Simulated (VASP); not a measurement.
# PrTl under changes of volume

One of the cells (30.618 Å³/atom); the others are scaled copies at fixed shape and fractional positions:

```
Tl Pr
1.0
     3.94156    0.00000    0.00000
     0.00000    3.94156    0.00000
     0.00000    0.00000    3.94156
Tl Pr
1 1
Direct
  0.50000 0.50000 0.50000
  0.00000 0.00000 0.00000
```

The cell comes from a database or a generator and needn't be the stable form of this composition.

```yaml
Program: VASP 6.6.1
Functional: PBE
Potentials_or_basis: VASP PAW PBE potentials, release 64 (Tl_d, Pr)
Cutoff: 520 eV
k_mesh: 7 × 7 × 7
Occupations: fermi-dirac, width 0.05 eV
Spin: collinear spin, ferromagnetic start
Starting_moments: "[0.0, 2.0] μB"
```

```tsv
volume (Å³/atom)	energy over the lowest point (meV/atom)	pressure (GPa)	moment (μB per cell)
28.216	26.11	3.9	2.88
28.817	13.69	2.7	2.89
29.417	5.47	1.7	2.88
30.618	0.00	-0.1	2.88
31.218	1.96	-0.9	2.88
31.819	?	?	?
```

What does the run at 31.819 Å³/atom give?

Energy over the lowest point 6.64 meV/atom; pressure -1.6 GPa; moment 2.87 μB per cell.

Worked out: A Birch-Murnaghan fit of order 3 (a polynomial in V^(-2/3)) to the other rows has its minimum at 30.52 Å³/atom with B0 = V·E''(V) = 42 GPa and B' = 4.6. It gives 6.65 meV/atom at 31.819 Å³/atom, against the run's 6.64, and -dE/dV = -1.6 GPa, against -1.6. 

Energies are extrapolated to zero smearing.

Caveats: the magnetic or orbital state may not be the lowest; without U or exact exchange the f levels are misplaced, which can shift volumes.

Timing: 6 timed runs behind this (PBE equation of state; inputs of 2 atoms) took 88 s to 1.9 min of wall time each (median 91 s), on one MPI rank of AMD EPYC 7R43 (Zen 3). Launch command: `mpirun -np 1 vasp_std > vasp.out`. The hosts were shared with other jobs, which can slow a run.
